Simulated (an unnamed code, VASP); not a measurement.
# MgO: VASP beside the unnamed code, part 2 of 2

One calculation is typed for both programs; each brings its own data sets and cutoff. How far apart do they land?  The cell comes out of the VASP series on this material, whose earlier steps may have relaxed, scaled or displaced it; both programs get it as it stands.

VASP 6.6.1 and the unnamed code.

So far. Step 4 (Side by side): The walks stopped with 0.01 GPa left in the unnamed code and 0.06 GPa in VASP; each walk ends within a tolerance, so the volume difference is uncertain by about these residues over the bulk modulus, most in soft cells.

## (5) VASP: band structure, r2SCAN-EpsX

Level of this step: r2SCAN-EpsX, exact-exchange share 1/3.146; plane waves and PAW (Mg, O) (VASP).

Levels along a path test the potential and the projectors away from the mesh points. The cell compared in this pair holds 18.66 Å³, against 17.81 Å³ for the pair before.

INCAR

```
SYSTEM = MgO
PREC = Accurate
ENCUT = 460
EDIFF = 1E-06
NELM = 100
ISMEAR = 0
SIGMA = 0.03
LREAL = .FALSE.
ALGO = Normal
LHFCALC = .TRUE.
AEXX = 0.318
METAGGA = R2SCAN
LASPH = .TRUE.
NBANDS = 10
PRECFOCK = Fast
HFRCUT = -1
LORBIT = 11
LWAVE = .FALSE.
LCHARG = .FALSE.
KPAR = 4
```

POSCAR

```
MgO
1.0
    0.0000000000      2.1052050000      2.1052050000
    2.1052050000      0.0000000000      2.1052050000
    2.1052050000      2.1052050000      0.0000000000
Mg O
1 1
Direct
    0.0000000000      0.0000000000      0.0000000000
    0.5000000000      0.5000000000      0.5000000000
```

KPOINTS

```
Automatic mesh
0
Gamma
6 6 6
0 0 0
```

KPOINTS_OPT

```
Line mode
10
Line-mode
Reciprocal
  0.00000000   0.00000000   0.00000000 GAMMA
  0.50000000   0.00000000   0.50000000 X

  0.50000000   0.00000000   0.50000000 X
  0.50000000   0.25000000   0.75000000 W

  0.50000000   0.25000000   0.75000000 W
  0.37500000   0.37500000   0.75000000 K

  0.37500000   0.37500000   0.75000000 K
  0.00000000   0.00000000   0.00000000 GAMMA

  0.00000000   0.00000000   0.00000000 GAMMA
  0.50000000   0.50000000   0.50000000 L

  0.50000000   0.50000000   0.50000000 L
  0.62500000   0.25000000   0.62500000 U

  0.62500000   0.25000000   0.62500000 U
  0.50000000   0.25000000   0.75000000 W

  0.50000000   0.25000000   0.75000000 W
  0.50000000   0.50000000   0.50000000 L

  0.50000000   0.50000000   0.50000000 L
  0.37500000   0.37500000   0.75000000 K

  0.62500000   0.25000000   0.62500000 U
  0.50000000   0.00000000   0.50000000 X
```

Potentials, in the order of the species: Mg and O (PBE family, release 64).

On the command line:

```bash
> mpirun -np 4 vasp_std
```

Numbers of over 12 decimals in the logs are rounded to 6 here.

Log:

```text
[banner, memory and clock lines left out]
running    4 mpi-ranks, on    1 nodes
[...]
|                                                                             |
|               ----> ADVICE to this user running VASP <----                  |
|                                                                             |
|     You enforced a specific xc type in the INCAR file but a different       |
|     [... a line on the potential file left out ...]
|     I HOPE YOU KNOW WHAT YOU ARE DOING!                                     |
|                                                                             |

 LDA part: xc-table for (None), standard interpolation
 found WAVECAR, reading the header
 POSCAR, INCAR and KPOINTS ok, starting setup
[...]
HFRCUT set to (new)   9.872476
 reading WAVECAR
 the WAVECAR file was read successfully
 initial charge from wavefunction
 entering main loop
       N       E                     dE             d eps       ncg     rms          rms(c)
[...]
DAV:  10    -0.184890874160E+02    0.25686E-05   -0.73055E-07   160   0.830E-03    0.685E-03
DAV:  11    -0.184890862984E+02    0.11175E-05   -0.24673E-07   160   0.617E-03    0.389E-03
DAV:  12    -0.184890857863E+02    0.51219E-06   -0.80558E-08   160   0.353E-03
   1 F= -.18489086E+02 E0= -.18489086E+02  d E =-.113325E-10
 Start KPOINTS_OPT (optional k-point list driver)
k-point batch [1-16\100]
       N       E                     dE             ncg
DAV:   1    -0.857119449280E+02   -0.43144E+04      352
DAV:   2    -0.643446689781E+03   -0.55773E+03      362
DAV:   3    -0.662093936024E+03   -0.18647E+02      382
DAV:   4    -0.662254007705E+03   -0.16007E+00      376
DAV:   5    -0.662254387798E+03   -0.38009E-03      372
DAV:   6    -0.662254389104E+03   -0.13058E-05      380
DAV:   7    -0.662254389109E+03   -0.56511E-08      300
[...]
k-point batch [97-100\100]
       N       E                     dE             ncg
DAV:   1     0.461218862740E+04   -0.14892E+04       88
DAV:   2     0.448724439920E+04   -0.12494E+03       88
DAV:   3     0.448369490555E+04   -0.35495E+01       90
DAV:   4     0.448366964209E+04   -0.25263E-01      104
DAV:   5     0.448366958687E+04   -0.55216E-04       96
DAV:   6     0.448366958666E+04   -0.21196E-06       96
```

From OUTCAR (step 5):

```text
 POSITION                                       TOTAL-FORCE (eV/Angst)
 -----------------------------------------------------------------------------------
      0.00000      0.00000      0.00000         0.000000      0.000000      0.000000
      2.10521      2.10521      2.10521        -0.000000     -0.000000     -0.000000
 -----------------------------------------------------------------------------------
    total drift:                               -0.000000     -0.000000     -0.000000

  FREE ENERGIE OF THE ION-ELECTRON SYSTEM (eV)
  ---------------------------------------------------
  free  energy   TOTEN  =       -18.4890857863 eV

  energy  without entropy=      -18.4890857862  energy(sigma->0) =      -18.48908579

[... 3 further parts left out ...]
[key lines of the parts left out:]
E-fermi :   0.9836
```

## (6) the unnamed code: band structure, r2SCAN-EpsX

The same cell, functional, mesh and smearing now go to the unnamed code, which takes its cutoff from its data sets.

input.yaml

```yaml
crystal:
  lattice:
    - [0.0, 2.105205, 2.105205]
    - [2.105205, 0.0, 2.105205]
    - [2.105205, 2.105205, 0.0]
  atoms:
    - { symbol: Mg, position: [0.0, 0.0, 0.0] }
    - { symbol: O, position: [0.5, 0.5, 0.5] }
hamiltonian:
  xc: { exchange: r2scan, correlation: r2scan, exx: { coeff: 0.318 } }
  pseudopotentials: { kind: paw }
kpoints:
  mp_grid: { grid: [6, 6, 6] }
  band_path:
    path:
      - [0.0, 0.0, 0.0]
      - [0.5, 0.0, 0.5]
      - [0.5, 0.22222, 0.72222]
      - [0.40278, 0.34722, 0.75]
      - [0.125, 0.125, 0.25]
      - [0.27778, 0.27778, 0.27778]
      - [0.55556, 0.38889, 0.55556]
      - [0.58333, 0.25, 0.66667]
      - [0.5, 0.30556, 0.69444]
      - [0.48611, 0.48611, 0.52778]
      - [0.625, 0.25, 0.625]
      - [0.5, 0.0, 0.5]
    npoints: 1
scf:
  occupations: { method: gaussian, width: 0.03 }
  n_extra_bands: 7
output:
  forces: true
  stress: true
  eigenvalues: true
```

On the command line:

```bash
> dft run input.yaml --threads 4 --pin off --max-ram 9216MiB --backend cpu --events-out ev --progress --plain --runs-dir out
```

Log:

```text
[...]
--- Band table (eV; the first three rows and the last of 16) ---
  k-point 0: bands = [... 4 lower, -13.9734, 5.8039, 5.8039, 5.8039, 14.2431, 25.6899, 25.6899, 25.6899, ... 3 higher]
  k-point 1: bands = [... 4 lower, -13.6640, 4.2316, 5.6045, 5.6045, 15.7264, 23.3172, 26.3343, 26.3343, ... 3 higher]
  k-point 2: bands = [... 4 lower, -12.9757, 1.8340, 5.2320, 5.2320, 17.3142, 22.4291, 26.6614, 26.6614, ... 3 higher]
  k-point 15: bands = [... 4 lower, -12.3028, 1.9122, 3.3456, 3.9667, 20.2675, 21.4976, 22.6566, 26.8751, ... 3 higher]
[key lines of the parts left out:]
Free energy (F): -2497.621498 eV
Fermi energy:    10.023503 eV
P = ⅓ Tr σ = -5.1502 GPa (-51.502 kbar)
```

Run time: 9.4 s. Hardware: 4 threads of Intel Xeon 6975P-C (Granite Rapids), shared host; peak memory 0.73 GiB; 32 s of CPU time.

## (7) Comparison

What differs besides the data sets and the points named for the pairs above, as far as they apply: exact exchange at q = 0 is treated differently, which shows on coarse meshes; VASP keeps PBE cores, the unnamed code makes them for the functional; the cutoff is 500 eV in the unnamed code and 460 eV in VASP; VASP takes a coarser grid for exact exchange (PRECFOCK = Fast). Total energies have different zeros and are not compared.

Compared:

```
                     quantity  unnamed  VASP  difference
gap over the path points (eV)   8.439  8.391      +0.048
```

Levels at points of the path, from each program's valence-band top (eV; 3 filled, then empty):

```
k (reciprocal lattice)                        unnamed                           VASP
     0.000 0.000 0.000      0.00 0.00 0.00 8.44 19.89      0.00 0.00 0.00 8.39 19.88
     0.500 0.000 0.500  -4.47 -1.51 -1.51 12.82 14.11  -4.50 -1.52 -1.52 12.82 13.99
     0.500 0.222 0.722  -3.47 -2.98 -1.93 15.37 16.20  -3.49 -3.00 -1.94 15.36 16.19
     0.403 0.347 0.750  -3.79 -2.95 -1.36 14.12 16.14  -3.81 -2.96 -1.37 14.10 16.04
     0.125 0.125 0.250  -1.97 -0.58 -0.21 10.55 16.90  -1.97 -0.58 -0.21 10.50 16.90
     0.278 0.278 0.278  -3.25 -0.45 -0.45 11.18 16.59  -3.26 -0.45 -0.45 11.14 16.58
     0.556 0.389 0.556  -4.61 -1.70 -0.92 12.92 16.83  -4.63 -1.70 -0.92 12.89 16.81
     0.583 0.250 0.667  -3.75 -2.94 -1.45 14.29 16.18  -3.78 -2.96 -1.46 14.27 16.07
     0.500 0.306 0.694  -3.60 -2.99 -1.64 15.20 15.99  -3.62 -3.00 -1.64 15.18 15.98
     0.486 0.486 0.528  -5.00 -0.82 -0.76 11.77 17.17  -5.01 -0.81 -0.76 11.74 17.14
```

Among the levels compared (up to four filled and three empty ones at each point), filled levels agree within 29 meV and empty ones within 124 meV.

## (8) What came out

```
difference in volume (relaxation of cell and atoms, LDA)             : 0.98 %
difference in gap over the path points (band structure, r2SCAN-EpsX) : 0.048 eV
```

What this shows: The difference in volume is 0.98 % (relaxation of cell and atoms, LDA), within the 1.2 % picked in this series as the mark of a large difference, as far as the stopping tolerances let one tell. How closely two codes agree says nothing of how well the functional describes the real material.

[Lines on the potential files, build, host, timing and source positions are cut from VASP's logs without a mark.]

[Logs are printed without paths, hosts, clocks, repeated set-up lines and the standing remarks that a program may print on its own settings, such as how far it seeks lower states.]

[Hosts, paths, dates, database ids (printed as entryN), source tags and the programs' standing remarks are cut or masked in the printed files.]
